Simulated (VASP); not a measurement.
# Which magnetic order does NiS take?, part 2 of 4

Wanted: the lowest of several collinear orders of NiS. The start is a cell from a database of measured crystal structures.

VASP 6.6.1, plane waves and PAW; the level of theory is named at each step.

Still holding for the runs below: The magnetic state follows from one typed start and may not be the lowest.

So far, largest spin moment in the PAW sphere (μB): step 2 (magnetic order, 4 atoms, start order ferro) 1.63.

The database entry behind the starting cell differs from later determinations by our own check (about 0.4 % short), so it need not match the best structure at ambient conditions.

### Step 3. Magnetic order, 8 atoms, start order antiferro q=(0,1/2,0)

This step: PBE, DFT+U (Ni d 6 eV), spin-polarised, from moments of both signs; plane waves and PAW (Ni, S) (VASP 6.6.1).

System of this step: NiS. The structure is hexagonal, space group P6_3/mmc (No. 194). Conventional cell: a = 3.425 Å, b = 3.425 Å, c = 5.340 Å, α = 90.00°, β = 90.00°, γ = 120.00°. Nearest to Ni lie 6 S at 2.39 Å and 2 Ni at 2.67 Å. S has 6 Ni at 2.39 Å nearest. Farther neighbours and most contacts between anions are not listed.

File INCAR:

```
SYSTEM = NiS
PREC = Accurate
ENCUT = 350
EDIFF = 1E-06
NELM = 150
ISMEAR = -1
SIGMA = 0.05
LREAL = .FALSE.
ALGO = Normal
GGA = PE
NBANDS = 46
ISPIN = 2
MAGMOM = 2 -2 2 -2 0 0 0 0
LDAU = .TRUE.
LDAUTYPE = 2
LDAUL = 2 -1
LDAUU = 6 0
LDAUJ = 0 0
LDAUPRINT = 1
LASPH = .TRUE.
LMAXMIX = 4
LORBIT = 11
LWAVE = .FALSE.
LCHARG = .TRUE.
KPAR = 4
AMIX = 0.2
BMIX = 1E-04
AMIX_MAG = 0.8
BMIX_MAG = 1E-04
```

File POSCAR:

```
NiS
1.0
    3.4250000000      0.0000000000      0.0000000000
   -3.4250000000      5.9322740160      0.0000000000
    0.0000000000      0.0000000000      5.3400000000
Ni S
4 4
Direct
    0.0000000000      0.0000000000      0.0000000000
    0.0000000000      0.5000000000      0.0000000000
    0.0000000000      0.0000000000      0.5000000000
    0.0000000000      0.5000000000      0.5000000000
    0.3333333333      0.3333333334      0.2500000000
    0.3333333333      0.8333333333      0.2500000000
    0.6666666667      0.1666666666      0.7500000000
    0.6666666667      0.6666666666      0.7500000000
```

File KPOINTS:

```
Automatic mesh
0
Gamma
10 5 6
0 0 0
```

PAW data sets: Ni and S (PBE family, release 64).

The run is started by

```sh
mpirun -np 4 vasp_std
```

What it wrote:

```text
[banner, memory and clock lines left out]
running    4 mpi-ranks, on    1 nodes
 distrk:  each k-point on    1 cores,    4 groups
 distr:  one band on    1 cores,    1 groups

 POSCAR found type information on POSCAR NiS
 POSCAR found :  2 types and       8 ions
 LDA part: xc-table for (Slater+PW92), standard interpolation
 POSCAR, INCAR and KPOINTS ok, starting setup
 FFT: planning ... GRIDC
 FFT: planning ... GRID_SOFT
 FFT: planning ... GRID
 WAVECAR not read
 entering main loop
       N       E                     dE             d eps       ncg     rms          rms(c)
DAV:   1     0.460033222015E+03    0.46003E+03   -0.21435E+04 13264   0.122E+03
DAV:   2     0.295969317274E+02   -0.43044E+03   -0.40430E+03 13404   0.314E+02
DAV:   3    -0.246942515801E+02   -0.54291E+02   -0.51450E+02 14620   0.126E+02
DAV:   4    -0.269572410210E+02   -0.22630E+01   -0.22383E+01 16162   0.257E+01
DAV:   5    -0.270211859774E+02   -0.63945E-01   -0.63891E-01 16980   0.446E+00    0.290E+01
DAV:   6    -0.267202111759E+02    0.30097E+00   -0.10335E+01 16708   0.587E+01    0.226E+01
DAV:   7    -0.280868745088E+02   -0.13667E+01   -0.26761E+00 18004   0.172E+01    0.168E+01
DAV:   8    -0.290597443082E+02   -0.97287E+00   -0.63963E-01 22362   0.133E+01    0.112E+01
DAV:   9    -0.293428534158E+02   -0.28311E+00   -0.11661E+00 18774   0.257E+01    0.475E+00
DAV:  10    -0.296986410621E+02   -0.35579E+00   -0.11780E+00 19924   0.135E+01    0.241E+00
DAV:  11    -0.296885359114E+02    0.10105E-01   -0.34127E-01 15856   0.986E+00    0.108E+00
DAV:  12    -0.296980495224E+02   -0.95136E-02   -0.70352E-02 16894   0.197E+00    0.892E-01
DAV:  13    -0.297045061994E+02   -0.64567E-02   -0.33188E-03 20118   0.825E-01    0.624E-01
DAV:  14    -0.297079782673E+02   -0.34721E-02   -0.39731E-03 17972   0.122E+00    0.320E-01
DAV:  15    -0.297091494246E+02   -0.11712E-02   -0.69876E-03 20622   0.134E+00    0.961E-02
DAV:  16    -0.297096069548E+02   -0.45753E-03   -0.39521E-03 14630   0.386E-01    0.919E-02
DAV:  17    -0.297096860964E+02   -0.79142E-04   -0.14687E-04 16342   0.247E-01    0.530E-02
DAV:  18    -0.297097513656E+02   -0.65269E-04   -0.78761E-05 19184   0.101E-01    0.320E-02
DAV:  19    -0.297098147892E+02   -0.63424E-04   -0.77506E-05 21518   0.140E-01    0.210E-02
DAV:  20    -0.297098270429E+02   -0.12254E-04   -0.30325E-05 18168   0.429E-02    0.130E-02
DAV:  21    -0.297098352228E+02   -0.81799E-05   -0.66248E-06 18890   0.408E-02    0.126E-02
DAV:  22    -0.297098410302E+02   -0.58074E-05   -0.58696E-06 17642   0.397E-02    0.885E-03
DAV:  23    -0.297098427582E+02   -0.17280E-05   -0.38049E-06 12722   0.218E-02    0.434E-03
DAV:  24    -0.297098438089E+02   -0.10507E-05   -0.15409E-06 11698   0.124E-02    0.322E-03
DAV:  25    -0.297098449028E+02   -0.10939E-05   -0.28650E-07  7760   0.137E-02    0.276E-03
DAV:  26    -0.297098462510E+02   -0.13482E-05   -0.48818E-07  7826   0.178E-02    0.218E-03
DAV:  27    -0.297098473883E+02   -0.11373E-05   -0.15337E-06 10590   0.222E-02    0.187E-03
DAV:  28    -0.297098480566E+02   -0.66829E-06   -0.40135E-06 12790   0.133E-02
   1 F= -.29709848E+02 E0= -.29708971E+02  d E =-.175323E-02  mag=     0.0000
```

Wall time 2.8 min (4 MPI ranks of Intel Xeon Platinum 8259CL at 2.50GHz (Skylake/Cascade Lake), shared host); peak memory 1.6 GiB.

OUTCAR, selected parts (step 3):

```text
  LATTYP: Found a simple orthorhombic cell.
 ALAT       =     3.4250000000
 B/A-ratio  =     1.5591240876
 C/A-ratio  =     1.7320508076

 Subroutine GETGRP returns: Found  8 space group operations
 (whereof  4 operations were pure point group operations)

The static configuration has the point symmetry C_2h.
 The point group associated with its full space group is D_2h.

 Found     72 irreducible k-points:

   k-points           NKPTS =     72   k-points in BZ     NKDIM =     72   number of bands    NBANDS=     46

   dimension x,y,z NGX =    24 NGY =   42 NGZ =   36
   dimension x,y,z NGXF=    48 NGYF=   84 NGZF=   72

   ENCUT  =  350.0 eV  25.72 Ry    5.07 a.u.   5.22 10.45  8.15*2*pi/ulx,y,z

   NELECT =      64.0000    total number of electrons

atom =   1  type =  1  l = 2

 onsite density matrix

spin component  1

  0.9804 -0.0000  0.0000 -0.0217 -0.0000
 -0.0000  0.9973  0.0008 -0.0000 -0.0201
  0.0000  0.0008  0.9685 -0.0000 -0.0002
 -0.0217 -0.0000 -0.0000  0.9952 -0.0000
 -0.0000 -0.0201 -0.0002 -0.0000  0.9777

spin component  2

  0.7421 -0.0000  0.0000  0.3204 -0.0000
 -0.0000  0.5271  0.0173  0.0000  0.3358
  0.0000  0.0173  0.9632 -0.0000 -0.0141
  0.3204  0.0000 -0.0000  0.4956 -0.0000
 -0.0000  0.3358 -0.0141 -0.0000  0.7006

 occupancies and eigenvectors

  o =  0.2663  v =  0.0000  0.0000  0.0000  0.0000  0.0000  0.0000 -0.7902  0.0320 -0.0000  0.6120      0.0000  0.0000  0.0000  0.0000  0.0000  0.0000  0.0000  0.0000  0.0000  0.0000
  o =  0.2755  v =  0.0000  0.0000  0.0000  0.0000  0.0000 -0.5661 -0.0000  0.0000  0.8243  0.0000      0.0000  0.0000  0.0000  0.0000  0.0000  0.0000  0.0000  0.0000  0.0000  0.0000
  o =  0.9606  v =  0.0000  0.0000  0.0000  0.0000  0.0000  0.0000  0.6079  0.1675  0.0000  0.7761      0.0000  0.0000  0.0000  0.0000  0.0000  0.0000  0.0000  0.0000  0.0000  0.0000
  o =  0.9622  v =  0.0000  0.0000  0.0000  0.0000  0.0000  0.8243 -0.0000 -0.0000  0.5661 -0.0000      0.0000  0.0000  0.0000  0.0000  0.0000  0.0000  0.0000  0.0000  0.0000  0.0000
  o =  0.9640  v =  0.0000  0.0000  0.0000  0.0000  0.0000 -0.0000  0.0777 -0.9853 -0.0000  0.1519      0.0000  0.0000  0.0000  0.0000  0.0000  0.0000  0.0000  0.0000  0.0000  0.0000
  o =  0.9648  v = -0.8134  0.0000  0.0000 -0.5816 -0.0000  0.0000  0.0000  0.0000  0.0000  0.0000      0.0000  0.0000  0.0000  0.0000  0.0000  0.0000  0.0000  0.0000  0.0000  0.0000
  o =  0.9651  v =  0.0000 -0.5295  0.0685  0.0000 -0.8455  0.0000  0.0000  0.0000  0.0000  0.0000      0.0000  0.0000  0.0000  0.0000  0.0000  0.0000  0.0000  0.0000  0.0000  0.0000
  o =  0.9685  v =  0.0000 -0.0206 -0.9975 -0.0000 -0.0680  0.0000  0.0000  0.0000  0.0000  0.0000      0.0000  0.0000  0.0000  0.0000  0.0000  0.0000  0.0000  0.0000  0.0000  0.0000
  o =  1.0098  v =  0.0000  0.8480  0.0186  0.0000 -0.5296  0.0000  0.0000  0.0000  0.0000  0.0000      0.0000  0.0000  0.0000  0.0000  0.0000  0.0000  0.0000  0.0000  0.0000  0.0000
  o =  1.0108  v =  0.5816  0.0000  0.0000 -0.8134 -0.0000  0.0000  0.0000  0.0000  0.0000  0.0000      0.0000  0.0000  0.0000  0.0000  0.0000  0.0000  0.0000  0.0000  0.0000  0.0000

atom =   2  type =  1  l = 2

 onsite density matrix

spin component  1

  0.7421 -0.0000  0.0000  0.3204 -0.0000
 -0.0000  0.5271  0.0173  0.0000  0.3358
  0.0000  0.0173  0.9632 -0.0000 -0.0141
  0.3204  0.0000 -0.0000  0.4956  0.0000
 -0.0000  0.3358 -0.0141  0.0000  0.7006

spin component  2

  0.9804  0.0000 -0.0000 -0.0217 -0.0000
  0.0000  0.9973  0.0008 -0.0000 -0.0201
 -0.0000  0.0008  0.9685 -0.0000 -0.0002
 -0.0217 -0.0000 -0.0000  0.9952 -0.0000
 -0.0000 -0.0201 -0.0002 -0.0000  0.9777

 occupancies and eigenvectors

  o =  0.2663  v = -0.0000 -0.7902  0.0320  0.0000  0.6120  0.0000  0.0000  0.0000  0.0000  0.0000      0.0000  0.0000  0.0000  0.0000  0.0000  0.0000  0.0000  0.0000  0.0000  0.0000
  o =  0.2755  v = -0.5661  0.0000 -0.0000  0.8243 -0.0000  0.0000  0.0000  0.0000  0.0000  0.0000      0.0000  0.0000  0.0000  0.0000  0.0000  0.0000  0.0000  0.0000  0.0000  0.0000
  o =  0.9606  v = -0.0000  0.6079  0.1675 -0.0000  0.7761  0.0000  0.0000  0.0000  0.0000  0.0000      0.0000  0.0000  0.0000  0.0000  0.0000  0.0000  0.0000  0.0000  0.0000  0.0000
  o =  0.9622  v =  0.8243  0.0000  0.0000  0.5661  0.0000  0.0000  0.0000  0.0000  0.0000  0.0000      0.0000  0.0000  0.0000  0.0000  0.0000  0.0000  0.0000  0.0000  0.0000  0.0000
  o =  0.9640  v =  0.0000  0.0777 -0.9853  0.0000  0.1519  0.0000  0.0000  0.0000  0.0000  0.0000      0.0000  0.0000  0.0000  0.0000  0.0000  0.0000  0.0000  0.0000  0.0000  0.0000
  o =  0.9648  v =  0.0000  0.0000  0.0000  0.0000  0.0000 -0.8134  0.0000 -0.0000 -0.5816 -0.0000      0.0000  0.0000  0.0000  0.0000  0.0000  0.0000  0.0000  0.0000  0.0000  0.0000
  o =  0.9651  v =  0.0000  0.0000  0.0000  0.0000  0.0000  0.0000 -0.5295  0.0685  0.0000 -0.8455      0.0000  0.0000  0.0000  0.0000  0.0000  0.0000  0.0000  0.0000  0.0000  0.0000
  o =  0.9685  v =  0.0000  0.0000  0.0000  0.0000  0.0000  0.0000 -0.0206 -0.9975  0.0000 -0.0680      0.0000  0.0000  0.0000  0.0000  0.0000  0.0000  0.0000  0.0000  0.0000  0.0000
  o =  1.0098  v =  0.0000  0.0000  0.0000  0.0000  0.0000  0.0000  0.8480  0.0186  0.0000 -0.5296      0.0000  0.0000  0.0000  0.0000  0.0000  0.0000  0.0000  0.0000  0.0000  0.0000
[...]
o =  0.2755  v = -0.5661 -0.0000 -0.0000 -0.8243 -0.0000  0.0000  0.0000  0.0000  0.0000  0.0000      0.0000  0.0000  0.0000  0.0000  0.0000  0.0000  0.0000  0.0000  0.0000  0.0000
  o =  0.9606  v = -0.0000 -0.6079  0.1675  0.0000  0.7761  0.0000  0.0000  0.0000  0.0000  0.0000      0.0000  0.0000  0.0000  0.0000  0.0000  0.0000  0.0000  0.0000  0.0000  0.0000
  o =  0.9622  v =  0.8243 -0.0000  0.0000 -0.5661  0.0000  0.0000  0.0000  0.0000  0.0000  0.0000      0.0000  0.0000  0.0000  0.0000  0.0000  0.0000  0.0000  0.0000  0.0000  0.0000
  o =  0.9640  v =  0.0000 -0.0777 -0.9853 -0.0000  0.1519  0.0000  0.0000  0.0000  0.0000  0.0000      0.0000  0.0000  0.0000  0.0000  0.0000  0.0000  0.0000  0.0000  0.0000  0.0000
  o =  0.9648  v =  0.0000  0.0000  0.0000  0.0000  0.0000 -0.8134  0.0000  0.0000  0.5816 -0.0000      0.0000  0.0000  0.0000  0.0000  0.0000  0.0000  0.0000  0.0000  0.0000  0.0000
  o =  0.9651  v =  0.0000  0.0000  0.0000  0.0000  0.0000  0.0000  0.5295  0.0685 -0.0000 -0.8455      0.0000  0.0000  0.0000  0.0000  0.0000  0.0000  0.0000  0.0000  0.0000  0.0000
  o =  0.9685  v =  0.0000  0.0000  0.0000  0.0000  0.0000  0.0000 -0.0206  0.9975 -0.0000  0.0680      0.0000  0.0000  0.0000  0.0000  0.0000  0.0000  0.0000  0.0000  0.0000  0.0000
  o =  1.0098  v =  0.0000  0.0000  0.0000  0.0000  0.0000  0.0000  0.8480 -0.0186  0.0000  0.5296      0.0000  0.0000  0.0000  0.0000  0.0000  0.0000  0.0000  0.0000  0.0000  0.0000
  o =  1.0108  v =  0.0000  0.0000  0.0000  0.0000  0.0000 -0.5816  0.0000 -0.0000 -0.8134  0.0000      0.0000  0.0000  0.0000  0.0000  0.0000  0.0000  0.0000  0.0000  0.0000  0.0000

 E-fermi :   8.5713

 spin component 1
 k-point     1 :       0.0000    0.0000    0.0000
  band No.  band energies     occupation
    ...
     28       6.8486      1.00000
     29       7.3875      1.00000
     30       7.3932      1.00000
     31       8.0183      0.99998
     32       8.4907      0.83363
     33       8.6490      0.17464
     34       9.3688      0.00000
     35      10.6971      0.00000
     36      11.2892      0.00000
     37      12.4239      0.00000
    ...

 k-point     2 :       0.1000    0.0000    0.0000
  band No.  band energies     occupation
    ...
     28       6.6490      1.00000
     29       6.8252      1.00000
     30       7.2743      1.00000
     31       7.7494      1.00000
     32       8.0372      0.99998
     33       8.9615      0.00041
     34       9.4427      0.00000
     35      10.5311      0.00000
     36      10.8954      0.00000
     37      12.6500      0.00000
    ...

 k-point     3 :       0.2000    0.0000    0.0000
  band No.  band energies     occupation
    ...
     28       6.2069      1.00000
     29       6.5018      1.00000
     30       6.7256      1.00000
     31       7.3177      1.00000
     32       7.5167      1.00000
     33       9.4063      0.00000
     34       9.6219      0.00000
     35      10.0810      0.00000
     36      10.8036      0.00000
     37      11.8577      0.00000
    ...

 k-point     4 :       0.3000   -0.0000    0.0000
  band No.  band energies     occupation
    ...
     28       5.9286      1.00000
     29       6.2055      1.00000
     30       6.2492      1.00000
     31       6.8959      1.00000
     32       7.4778      1.00000
     33       9.4997      0.00000
     34       9.8016      0.00000
     35       9.9362      0.00000
     36      10.8624      0.00000
     37      11.8509      0.00000
    ...

  Total        6.4339553      6.9288652      7.9456276      0.0000000     -0.0000000      0.0000000
  in kB       95.0091831    102.3174380    117.3318053      0.0000000     -0.0000000      0.0000000
  external PRESSURE =     104.8861421 kB  Pullay stress =       0.0000000 kB

  energy-cutoff  :      350.00
  volume of cell :      108.50
      direct lattice vectors                 reciprocal lattice vectors
     3.425000000  0.000000000  0.000000000     0.291970803  0.168569422  0.000000000
    -3.425000000  5.932274016  0.000000000     0.000000000  0.168569422  0.000000000
     0.000000000  0.000000000  5.340000000     0.000000000  0.000000000  0.187265918

 POSITION                                       TOTAL-FORCE (eV/Angst)
 -----------------------------------------------------------------------------------
      0.00000      0.00000      0.00000        -0.000000      0.000000     -0.000000
     -1.71250      2.96614      0.00000        -0.000000      0.000000     -0.000000
      0.00000      0.00000      2.67000         0.000000      0.000000     -0.000000
     -1.71250      2.96614      2.67000        -0.000000      0.000000     -0.000000
     -0.00000      1.97742      1.33500         0.000000     -0.085817      0.000000
     -1.71250      4.94356      1.33500         0.000000     -0.085817      0.000000
      1.71250      0.98871      4.00500         0.000000      0.085817     -0.000000
      0.00000      3.95485      4.00500         0.000000      0.085817      0.000000
 -----------------------------------------------------------------------------------
    total drift:                               -0.000000      0.000000      0.000000

  FREE ENERGIE OF THE ION-ELECTRON SYSTEM (eV)
  ---------------------------------------------------
  free  energy   TOTEN  =       -29.7098480566 eV

  energy  without entropy=      -29.7080948232  energy(sigma->0) =      -29.70897144

 total charge
# of ion       s       p       d       tot
------------------------------------------
    1        0.386   0.469   8.320   9.174
    2        0.386   0.469   8.320   9.174
    3        0.386   0.469   8.320   9.174
    4        0.386   0.469   8.320   9.174
    5        1.329   2.448   0.000   3.777
    6        1.329   2.448   0.000   3.777
    7        1.329   2.448   0.000   3.777
    8        1.329   2.448   0.000   3.777
--------------------------------------------------
tot          6.859  11.669  33.278  51.806

 magnetization (x)
# of ion       s       p       d       tot
------------------------------------------
    1        0.001   0.002   1.489   1.492
    2       -0.001  -0.002  -1.489  -1.492
    3        0.001   0.002   1.489   1.492
    4       -0.001  -0.002  -1.489  -1.492
    5       -0.008  -0.057   0.000  -0.065
    6        0.008   0.057   0.000   0.065
    7        0.008   0.057   0.000   0.065
    8       -0.008  -0.057   0.000  -0.065
--------------------------------------------------
tot          0.000   0.000  -0.000  -0.000

[... 6 further parts left out ...]
```

This step gave:

* electronic cycles: 28
* electrons: 64
* free energy (TOTEN): -29.71 eV
* energy at zero smearing: -29.71 eV
* Fermi energy: 8.571 eV
* gap on the k-mesh: 0.1270 eV
* least direct gap on the k-mesh: 0.1270 eV

Spin moment in the PAW sphere by atom:

```csv
atom,spin moment in the PAW sphere (μB)
Ni1,1.49
Ni2,-1.49
Ni3,1.49
Ni4,-1.49
S5,-0.07
S6,0.07
S7,0.07
S8,-0.07
```

Force by atom:

```csv
atom,x (eV/Å),y (eV/Å),z (eV/Å),size
Ni1,0.0000,0.0000,0.0000,0.0000
Ni2,0.0000,0.0000,0.0000,0.0000
Ni3,0.0000,0.0000,0.0000,0.0000
Ni4,0.0000,0.0000,0.0000,0.0000
S5,0.0000,-0.0858,0.0000,0.0858
S6,0.0000,-0.0858,0.0000,0.0858
S7,0.0000,0.0858,0.0000,0.0858
S8,0.0000,0.0858,0.0000,0.0858
```

Spin density in the bc plane at fractional x = 0.000, with atoms of Ni within 0.2 Å of it.

Ten even steps from '0' (-2.3 e/Å³) to '9' (2.4 e/Å³), each cell a mean:
```
8654444431244444457
5544444444444444455
4444444444444444444
4444444444444444444
4444444444444444444
6554444433344444456
9754444420144444458
8654444431244444457
5544444444444444455
4444444444444444444
4444444444444444444
4444444444444444444
6554444433344444456
9754444420034444458
```
Columns run along b (6.9 Å), rows up along c (5.3 Å). Atoms in or near the plane, at fractional coordinates: Ni at (0.00, 0.00), Ni at (0.50, 0.00), Ni at (0.00, 0.50), Ni at (0.50, 0.50).

Valence density in the bc plane at fractional x = 0.000, with atoms of Ni within 0.2 Å of it. It is the smooth field of the valence electrons, not physical close to the nuclei.

Values in units of 1e0 e/Å³, 8 rows by 16 columns, each cell a mean:
```
5.9 1.9 0.3 0.2 0.2 0.3 0.8 4.1 5.8 1.9 0.3 0.2 0.2 0.3 0.8 4.1
0.4 0.3 0.3 0.4 0.4 0.3 0.3 0.3 0.4 0.3 0.3 0.4 0.4 0.3 0.3 0.3
0.8 0.4 0.3 0.4 0.4 0.3 0.3 0.6 0.8 0.4 0.3 0.4 0.4 0.3 0.3 0.6
8.9 2.9 0.4 0.2 0.2 0.2 1.2 6.4 8.8 3.0 0.4 0.2 0.2 0.2 1.1 6.3
6.0 1.9 0.3 0.2 0.2 0.3 0.8 4.2 5.9 1.9 0.3 0.2 0.2 0.3 0.8 4.2
0.4 0.3 0.3 0.4 0.4 0.3 0.3 0.3 0.4 0.3 0.3 0.4 0.4 0.3 0.3 0.3
0.9 0.4 0.3 0.4 0.4 0.3 0.3 0.7 0.9 0.4 0.3 0.4 0.4 0.3 0.3 0.7
9.0 2.9 0.4 0.2 0.2 0.2 1.2 6.4 8.8 3.0 0.4 0.2 0.2 0.2 1.1 6.4
```
Columns run along b (6.9 Å), rows up along c (5.3 Å). Atoms in or near the plane, at fractional coordinates: Ni at (0.00, 0.00), Ni at (0.50, 0.00), Ni at (0.00, 0.50), Ni at (0.50, 0.50).

The largest moment at the end is 1.49 μB, and the moments of the cell sum to 0.00 μB.

[end of part 2 of 4]

[Lines on the potential files, build, host, timing and source positions are cut from VASP's logs without a mark.]

[Logs are printed without paths, hosts, clocks, repeated set-up lines and the standing remarks that a program may print on its own settings, such as how far it seeks lower states.]

[Hosts, paths, dates, database ids (printed as entryN), source tags and the programs' standing remarks are cut or masked in the printed files.]

[Runs that stopped without an error message from VASP are left out.]

[In band tables of VASP the shares of atoms and orbitals are scaled to a sum of 1 inside the atoms' spheres.]
